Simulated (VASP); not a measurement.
# LaS: the relaxed cell at several levels, part 2 of 3

Aim: relax LaS at several levels and hold each cell against experiment. The start is a cell from a database of measured crystal structures.

VASP 6.6.1, plane waves and PAW; the level of theory is named at each step.

Still holding for the runs below: This run has no spin polarisation. Its electron count is odd, so without a moment it is a metal by construction. The k-mesh is coarse for a metal.

So far. Step 2 (Relaxation with PBEsol): It ends with forces that vanish by symmetry and a pressure of -0.01 GPa. The volume lies -2.5 % from that of the database's start, which holds the thermal and zero-point expansion of its experiment. The conventional cell has a = 5.805 Å.

### Step 3. Relaxation with LDA

This step: LDA; plane waves and PAW (La, S) (VASP 6.6.1).

LDA, the lowest rung, knows the local density alone.

INCAR reads:

```
SYSTEM = LaS
PREC = Accurate
ENCUT = 520
EDIFF = 1E-06
NELM = 100
ISMEAR = -1
SIGMA = 0.05
LREAL = .FALSE.
ALGO = Normal
GGA = CA
NBANDS = 14
LASPH = .TRUE.
LORBIT = 11
LWAVE = .FALSE.
LCHARG = .FALSE.
KPAR = 2
IBRION = 2
NSW = 60
ISIF = 3
EDIFFG = -0.01
```

POSCAR reads:

```
LaS
1.0
    0.0000000000      2.9270000000      2.9270000000
    2.9270000000      0.0000000000      2.9270000000
    2.9270000000      2.9270000000      0.0000000000
La S
1 1
Direct
    0.0000000000      0.0000000000      0.0000000000
    0.5000000000      0.5000000000      0.5000000000
```

KPOINTS reads:

```
Automatic mesh
0
Gamma
7 7 7
0 0 0
```

PAW data sets: La and S (PBE family, release 64).

Run with:

```console
$ mpirun -np 2 vasp_std
```

The log of the run:

```text
[banner, memory and clock lines left out]
running    2 mpi-ranks, on    1 nodes
 distrk:  each k-point on    1 cores,    2 groups
 distr:  one band on    1 cores,    1 groups

 POSCAR found type information on POSCAR LaS
 POSCAR found :  2 types and       2 ions
 [... a notice as in an earlier step ...]

 LDA part: xc-table for (Slater(with rela. corr.)+CA(PZ))
 , standard interpolation
 POSCAR, INCAR and KPOINTS ok, starting setup
 FFT: planning ... GRIDC
 FFT: planning ... GRID_SOFT
 FFT: planning ... GRID
 WAVECAR not read
 entering main loop
       N       E                     dE             d eps       ncg     rms          rms(c)
DAV:   1     0.148365850530E+03    0.14837E+03   -0.61381E+03   560   0.165E+03
DAV:   2     0.205439316847E+01   -0.14631E+03   -0.13749E+03   772   0.233E+02
DAV:   3    -0.141950425336E+02   -0.16249E+02   -0.15699E+02   856   0.113E+02
DAV:   4    -0.149725707889E+02   -0.77753E+00   -0.72472E+00  1018   0.190E+01
DAV:   5    -0.150110120374E+02   -0.38441E-01   -0.38394E-01   832   0.396E+00    0.395E+00
DAV:   6    -0.148412298016E+02    0.16978E+00   -0.50543E-01   872   0.341E+00    0.269E+00
DAV:   7    -0.148224885324E+02    0.18741E-01   -0.99743E-02  1018   0.216E+00    0.129E+00
DAV:   8    -0.148194639958E+02    0.30245E-02   -0.19896E-02   960   0.120E+00    0.232E-01
DAV:   9    -0.148186938764E+02    0.77012E-03   -0.40806E-03   944   0.525E-01    0.106E-01
DAV:  10    -0.148186732923E+02    0.20584E-04   -0.47745E-04   964   0.196E-01    0.331E-02
DAV:  11    -0.148186746256E+02   -0.13333E-05   -0.37928E-05   906   0.625E-02    0.132E-02
DAV:  12    -0.148186740315E+02    0.59411E-06   -0.85463E-06   886   0.301E-02
   1 F= -.14818674E+02 E0= -.14812127E+02  d E =-.148187E+02
 curvature:   0.00 expect dE= 0.000E+00 dE for cont linesearch  0.000E+00
 trial: gam= 0.00000 g(F)=  0.369E-60 g(S)=  0.920E-01 ort = 0.000E+00 (trialstep = 0.100E+01)
 search vector abs. value=  0.920E-01
 bond charge predicted
       N       E                     dE             d eps       ncg     rms          rms(c)
DAV:   1    -0.153899479944E+02   -0.57127E+00   -0.17675E+01   734   0.418E+01    0.497E+00
DAV:   2    -0.149397792888E+02    0.45017E+00   -0.12337E+00   882   0.162E+01    0.182E+00
DAV:   3    -0.148146013796E+02    0.12518E+00   -0.60182E-01   958   0.732E+00    0.954E-01
DAV:   4    -0.148170659016E+02   -0.24645E-02   -0.45252E-02   948   0.230E+00    0.360E-01
DAV:   5    -0.148174228899E+02   -0.35699E-03   -0.55338E-03  1038   0.600E-01    0.230E-01
DAV:   6    -0.148178243945E+02   -0.40150E-03   -0.18090E-03  1026   0.236E-01    0.659E-02
DAV:   7    -0.148177574762E+02    0.66918E-04   -0.26669E-04   860   0.118E-01    0.609E-02
DAV:   8    -0.148177600399E+02   -0.25637E-05   -0.48304E-05  1024   0.664E-02    0.264E-02
DAV:   9    -0.148177590950E+02    0.94484E-06   -0.31455E-06   804   0.116E-02
   2 F= -.14817759E+02 E0= -.14811737E+02  d E =0.914936E-03
 trial-energy change:    0.000915  1 .order    0.004511   -0.092044    0.101066
 step:   0.5046(harm=  0.4766)  dis= 0.00000  next Energy=   -14.842357 (dE=-0.237E-01)
 bond charge predicted
       N       E                     dE             d eps       ncg     rms          rms(c)
DAV:   1    -0.149896468554E+02   -0.17189E+00   -0.42862E+00   722   0.195E+01    0.233E+00
DAV:   2    -0.148660955307E+02    0.12355E+00   -0.56461E-01   924   0.944E+00    0.793E-01
DAV:   3    -0.148427178001E+02    0.23378E-01   -0.85120E-02   942   0.231E+00    0.217E-01
DAV:   4    -0.148425546687E+02    0.16313E-03   -0.47289E-03  1010   0.407E-01    0.195E-01
DAV:   5    -0.148425785898E+02   -0.23921E-04   -0.38360E-04   870   0.131E-01    0.107E-01
DAV:   6    -0.148426344694E+02   -0.55880E-04   -0.41082E-04  1040   0.153E-01    0.242E-02
DAV:   7    -0.148426333912E+02    0.10782E-05   -0.11024E-05   822   0.228E-02    0.789E-03
DAV:   8    -0.148426320830E+02    0.13082E-05   -0.14766E-06   650   0.144E-02    0.197E-03
DAV:   9    -0.148426321049E+02   -0.21922E-07   -0.37713E-07   484   0.922E-03
   3 F= -.14842632E+02 E0= -.14836346E+02  d E =-.239581E-01
 curvature:  -0.24 expect dE=-0.136E-05 dE for cont linesearch -0.136E-05
 trial: gam=-0.00781 g(F)=  0.612E-61 g(S)=  0.571E-05 ort = 0.725E-03 (trialstep = 0.901E+00)
 search vector abs. value=  0.454E-09
 reached required accuracy - stopping structural energy minimisation
```

Elapsed: 9.6 s, on 2 MPI ranks of Intel Xeon 6975P-C (Granite Rapids), shared host; peak memory 0.33 GiB.

From OUTCAR (step 3):

```text
The static configuration has the point symmetry O_h .

 Found     20 irreducible k-points:

   NELECT =      17.0000    total number of electrons

 E-fermi :   9.1390

 k-point     1 :       0.0000    0.0000    0.0000
  band No.  band energies     occupation
    ...
      4      -7.2460      2.00000
      5      -4.7964      2.00000
      6       5.8468      2.00000
      7       5.8468      2.00000
      8       5.8468      2.00000
      9       9.2116      0.37907
     10       9.2116      0.37907
     11       9.2116      0.37907
     12      10.2597      0.00000
     13      10.2597      0.00000
    ...

 k-point     2 :       0.1429    0.0000    0.0000
  band No.  band energies     occupation
    ...
      5      -4.3609      2.00000
      6       5.1812      2.00000
      7       5.4264      2.00000
      8       5.4264      2.00000
      9       9.1584      0.80856
     10       9.5135      0.00112
     11       9.5135      0.00112
     12      10.6938      0.00000
     13      10.6938      0.00000
     14      10.8249      0.00000

  Total       -0.0088828     -0.0088828     -0.0088828     -0.0000000     -0.0000000     -0.0000000
  in kB       -0.2957794     -0.2957794     -0.2957794     -0.0000000     -0.0000000     -0.0000000
  external PRESSURE =      -0.2957794 kB  Pullay stress =       0.0000000 kB

  energy-cutoff  :      520.00
  volume of cell :       48.12
      direct lattice vectors                 reciprocal lattice vectors
     0.000000000  2.886822519  2.886822519    -0.173200811  0.173200811  0.173200811
     2.886822519 -0.000000000  2.886822519     0.173200811 -0.173200811  0.173200811
     2.886822519  2.886822519  0.000000000     0.173200811  0.173200811 -0.173200811

 POSITION                                       TOTAL-FORCE (eV/Angst)
 -----------------------------------------------------------------------------------
      0.00000      0.00000      0.00000         0.000000      0.000000      0.000000
      2.88682      2.88682      2.88682         0.000000     -0.000000     -0.000000
 -----------------------------------------------------------------------------------
    total drift:                                0.000000     -0.000000     -0.000000

  FREE ENERGIE OF THE ION-ELECTRON SYSTEM (eV)
  ---------------------------------------------------
  free  energy   TOTEN  =       -14.8426321049 eV

  energy  without entropy=      -14.8300597341  energy(sigma->0) =      -14.83634592

 total charge
# of ion       s       p       d       f       tot
--------------------------------------------------
    1        2.034   5.623   0.775   0.193   8.625
    2        1.315   2.421   0.000   0.000   3.737
--------------------------------------------------
tot          3.350   8.044   0.775   0.193  12.362

[... 8 parts as in an earlier step ...]

[... 5 further parts left out ...]
```

The PAW data sets were made with PBE, though LDA sets exist; this is a small mismatch.

Relaxation path:

```csv
step,energy less that of the first step (eV),largest force (eV/Å),pressure (GPa),volume (Å³)
1,0.0000,0.0000,-3.60,50.15
2,0.0009,0.0000,4.30,46.17
3,-0.0240,0.0000,-0.03,48.12
```

```csv
"conventional cell, symmetrised",before,after,change
a (Å),5.854,5.774,-1.4 %
b (Å),5.854,5.774,-1.4 %
c (Å),5.854,5.774,-1.4 %
volume (Å³/atom),25.08,24.06,-4.1 %
```

Final coordinates:

```cif
data_structure
_symmetry_space_group_name_H-M 'P 1'
_symmetry_Int_Tables_number 1
_cell_length_a 4.0826
_cell_length_b 4.0826
_cell_length_c 4.0826
_cell_angle_alpha 60.000
_cell_angle_beta 60.000
_cell_angle_gamma 60.000
_cell_volume 48.12
loop_
_atom_site_label
_atom_site_type_symbol
_atom_site_fract_x
_atom_site_fract_y
_atom_site_fract_z
_atom_site_occupancy
La1 La 0.00000 0.00000 0.00000 1
S2 S 0.50000 0.50000 0.50000 1
```

This step gave:

* free energy (TOTEN): -14.84 eV
* energy at zero smearing: -14.84 eV
* Fermi energy: 9.139 eV
* pressure: -0.02958 GPa
* SCF cycles over all ionic steps: 30

It ends at 24.06 Å³/atom, -4.1 % from the start, with -0.03 GPa left. The conventional cell has a = 5.774 Å.

### Step 4. Relaxation with PBE

This step: PBE; plane waves and PAW (La, S) (VASP 6.6.1).

PBE, the usual starting point, adds the gradient of the density.

INCAR, as its differences from that of step 3:

```diff
@@ -9,3 +9,3 @@
 ALGO = Normal
-GGA = CA
+GGA = PE
 NBANDS = 14
```

POSCAR is that of step 3.

KPOINTS is that of step 3.

Run with:

```console
$ mpirun -np 2 vasp_std
```

The log of the run:

```text
[banner, memory and clock lines left out]
running    2 mpi-ranks, on    1 nodes
[...]
LDA part: xc-table for (Slater+PW92), standard interpolation
 POSCAR, INCAR and KPOINTS ok, starting setup
[...]
entering main loop
       N       E                     dE             d eps       ncg     rms          rms(c)
DAV:   1     0.151472092439E+03    0.15147E+03   -0.61524E+03   560   0.165E+03
DAV:   2     0.228012221660E+01   -0.14919E+03   -0.14053E+03   780   0.234E+02
DAV:   3    -0.126257751272E+02   -0.14906E+02   -0.14398E+02   852   0.112E+02
DAV:   4    -0.134677610790E+02   -0.84199E+00   -0.77795E+00  1024   0.199E+01
[...]
DAV:  11    -0.133397181631E+02    0.13322E-05   -0.12485E-04   980   0.112E-01    0.198E-02
DAV:  12    -0.133397164727E+02    0.16904E-05   -0.19926E-05  1004   0.500E-02    0.692E-03
DAV:  13    -0.133397165195E+02   -0.46816E-07   -0.60432E-07   586   0.956E-03
   1 F= -.13339717E+02 E0= -.13333151E+02  d E =-.133397E+02
[...]
DAV:   7    -0.133402944489E+02    0.84529E-06   -0.64647E-06   840   0.203E-02
   2 F= -.13340294E+02 E0= -.13333572E+02  d E =-.577929E-03
 trial-energy change:   -0.000578  1 .order   -0.000692   -0.008621    0.007236
 step:   0.5329(harm=  0.5437)  dis= 0.00000  next Energy=   -13.341996 (dE=-0.228E-02)
[...]
N       E                     dE             d eps       ncg     rms          rms(c)
DAV:   1    -0.133535305290E+02   -0.13235E-01   -0.34670E-01   764   0.554E+00    0.674E-01
DAV:   2    -0.133440640662E+02    0.94665E-02   -0.29872E-02   924   0.229E+00    0.248E-01
DAV:   3    -0.133419539433E+02    0.21101E-02   -0.99845E-03   940   0.861E-01    0.123E-01
DAV:   4    -0.133419700007E+02   -0.16057E-04   -0.45621E-04   970   0.195E-01    0.671E-02
DAV:   5    -0.133419941062E+02   -0.24105E-04   -0.16401E-04  1006   0.978E-02    0.243E-02
DAV:   6    -0.133419912658E+02    0.28404E-05   -0.44368E-05   958   0.740E-02    0.678E-03
DAV:   7    -0.133419901797E+02    0.10860E-05   -0.45011E-06   824   0.109E-02    0.223E-03
DAV:   8    -0.133419900265E+02    0.15323E-06   -0.95356E-07   556   0.115E-02
   3 F= -.13341990E+02 E0= -.13335341E+02  d E =-.227351E-02
[...]
reached required accuracy - stopping structural energy minimisation
```

The job ended after 13 s (2 MPI ranks; peak memory 0.36 GiB).

From OUTCAR (step 4):

```text
  Total        0.0001518      0.0001518      0.0001518     -0.0000000      0.0000000     -0.0000000
  in kB        0.0047842      0.0047842      0.0047842     -0.0000000      0.0000000     -0.0000000
  external PRESSURE =       0.0047842 kB  Pullay stress =       0.0000000 kB

 POSITION                                       TOTAL-FORCE (eV/Angst)
 -----------------------------------------------------------------------------------
      0.00000      0.00000      0.00000        -0.000000      0.000000     -0.000000
      2.93999      2.93999      2.93999         0.000000     -0.000000      0.000000
 -----------------------------------------------------------------------------------
    total drift:                                0.000000     -0.000000     -0.000000

  FREE ENERGIE OF THE ION-ELECTRON SYSTEM (eV)
  ---------------------------------------------------
  free  energy   TOTEN  =       -13.3419900265 eV

  energy  without entropy=      -13.3286925293  energy(sigma->0) =      -13.33534128

[... 2 parts as in an earlier step ...]

[... 2 further parts left out ...]
[key lines of the parts left out:]
E-fermi :   8.8993
```

Step by step:

```csv
step,energy less that of the first step (eV),largest force (eV/Å),pressure (GPa),volume (Å³)
1,0.0000,0.0000,1.10,50.15
2,-0.0006,0.0000,-0.90,51.42
3,-0.0023,0.0000,0.00,50.82
```

```csv
"conventional cell, symmetrised",before,after,change
a (Å),5.854,5.880,+0.4 %
b (Å),5.854,5.880,+0.4 %
c (Å),5.854,5.880,+0.4 %
volume (Å³/atom),25.08,25.41,+1.3 %
```

The relaxed structure:

```xyz
2
Lattice="0.0000 2.9400 2.9400 2.9400 0.0000 2.9400 2.9400 2.9400 0.0000" Properties=species:S:1:pos:R:3 pbc="T T T"
La    0.0000    0.0000    0.0000
S     2.9400    2.9400    2.9400
```

It ends at 25.41 Å³/atom, +1.3 % from the start, with 0.00 GPa left. The conventional cell has a = 5.880 Å.

### Step 5. Relaxation with r2SCAN

This step: r2SCAN; plane waves and PAW (La, S) (VASP 6.6.1).

r2SCAN adds the kinetic-energy density, costs more than a GGA and is run with LASPH.

INCAR, as its differences from that of step 4:

```diff
@@ -9,5 +9,5 @@
 ALGO = Normal
-GGA = PE
+METAGGA = R2SCAN
+LASPH = .TRUE.
 NBANDS = 14
-LASPH = .TRUE.
 LORBIT = 11
```

POSCAR is that of step 4.

KPOINTS is that of step 4.

Run with:

```console
$ mpirun -np 2 vasp_std
```

The log of the run:

```text
[banner, memory and clock lines left out]
running    2 mpi-ranks, on    1 nodes
[...]
[... a notice as in an earlier step ...]

 LDA part: xc-table for (None), standard interpolation
 POSCAR, INCAR and KPOINTS ok, starting setup
[...]
entering main loop
       N       E                     dE             d eps       ncg     rms          rms(c)
DAV:   1     0.124503577530E+03    0.12450E+03   -0.63549E+03   560   0.169E+03
DAV:   2    -0.293326448851E+02   -0.15384E+03   -0.14616E+03   768   0.246E+02
DAV:   3    -0.463800589445E+02   -0.17047E+02   -0.16347E+02   892   0.118E+02
DAV:   4    -0.471620809019E+02   -0.78202E+00   -0.77005E+00  1002   0.216E+01
[...]
DAV:  13    -0.426218769542E+02   -0.17993E-04   -0.76625E-05   756   0.716E-02    0.973E-03
DAV:  14    -0.426218803156E+02   -0.33614E-05   -0.22137E-05  1084   0.358E-02    0.644E-03
DAV:  15    -0.426218802710E+02    0.44611E-07   -0.30667E-06   774   0.136E-02
   1 F= -.42621880E+02 E0= -.42615606E+02  d E =-.426219E+02
[...]
DAV:   8    -0.426222175748E+02    0.79586E-06   -0.11722E-05   962   0.233E-02    0.409E-03
DAV:   9    -0.426222171124E+02    0.46246E-06   -0.10574E-06   566   0.851E-03
   2 F= -.42622217E+02 E0= -.42615757E+02  d E =-.336841E-03
 trial-energy change:   -0.000337  1 .order   -0.000526   -0.013248    0.012196
 step:   0.5095(harm=  0.5207)  dis= 0.00000  next Energy=   -42.625230 (dE=-0.335E-02)
[...]
N       E                     dE             d eps       ncg     rms          rms(c)
DAV:   1    -0.426385219342E+02   -0.16304E-01   -0.54590E-01   746   0.698E+00    0.806E-01
DAV:   2    -0.426279872126E+02    0.10535E-01   -0.40197E-02   918   0.261E+00    0.346E-01
DAV:   3    -0.426251163599E+02    0.28709E-02   -0.14631E-02   918   0.111E+00    0.171E-01
DAV:   4    -0.426251568359E+02   -0.40476E-04   -0.56536E-04   974   0.223E-01    0.113E-01
DAV:   5    -0.426252090059E+02   -0.52170E-04   -0.23614E-04   920   0.116E-01    0.398E-02
DAV:   6    -0.426252273118E+02   -0.18306E-04   -0.75255E-05  1002   0.585E-02    0.191E-02
DAV:   7    -0.426252263596E+02    0.95221E-06   -0.45376E-06   764   0.141E-02
   3 F= -.42625226E+02 E0= -.42618858E+02  d E =-.334609E-02
[...]
reached required accuracy - stopping structural energy minimisation
```

Run time: 37 s. Hardware: 2 MPI ranks; peak memory 0.38 GiB; 73 s of CPU time.

From OUTCAR (step 5):

```text
  Total       -0.0070831     -0.0070831     -0.0070831      0.0000000      0.0000000      0.0000000
  in kB       -0.2227436     -0.2227436     -0.2227436      0.0000000      0.0000000      0.0000000
  external PRESSURE =      -0.2227436 kB  Pullay stress =       0.0000000 kB

 POSITION                                       TOTAL-FORCE (eV/Angst)
 -----------------------------------------------------------------------------------
     -0.00000      0.00000      0.00000         0.000000      0.000000     -0.000000
      2.94239      2.94239      2.94239         0.000000     -0.000000      0.000000
 -----------------------------------------------------------------------------------
    total drift:                               -0.000000     -0.000000     -0.000000

  FREE ENERGIE OF THE ION-ELECTRON SYSTEM (eV)
  ---------------------------------------------------
  free  energy   TOTEN  =       -42.6252263596 eV

  energy  without entropy=      -42.6124896705  energy(sigma->0) =      -42.61885802

[... 2 parts as in an earlier step ...]

[... 2 further parts left out ...]
[key lines of the parts left out:]
E-fermi :   9.1168
```

Step by step:

```csv
step,energy less that of the first step (eV),largest force (eV/Å),pressure (GPa),volume (Å³)
1,0.0000,0.0000,1.37,50.15
2,-0.0003,0.0000,-1.22,51.72
3,-0.0033,0.0000,-0.02,50.95
```

```csv
"conventional cell, symmetrised",before,after,change
a (Å),5.854,5.885,+0.5 %
b (Å),5.854,5.885,+0.5 %
c (Å),5.854,5.885,+0.5 %
volume (Å³/atom),25.08,25.47,+1.6 %
```

The relaxed structure:

```
La S
1.0
     0.00000    2.94239    2.94239
     2.94239    0.00000    2.94239
     2.94239    2.94239    0.00000
La S
1 1
Direct
  0.00000 0.00000 0.00000
  0.50000 0.50000 0.50000
```

It ends at 25.47 Å³/atom, +1.6 % from the start, with -0.02 GPa left. The conventional cell has a = 5.885 Å.

(Part 2 of 3 ends here.)

[Lines on the potential files, build, host, timing and source positions are cut from VASP's logs without a mark.]

[Logs are printed without paths, hosts, clocks, repeated set-up lines and the standing remarks that a program may print on its own settings, such as how far it seeks lower states.]

[Hosts, paths, dates, database ids (printed as entryN), source tags and the programs' standing remarks are cut or masked in the printed files.]

[A measured line is paired with the nearest computed mode of its activity, which favours agreement.]

[In band tables of VASP the shares of atoms and orbitals are scaled to a sum of 1 inside the atoms' spheres.]
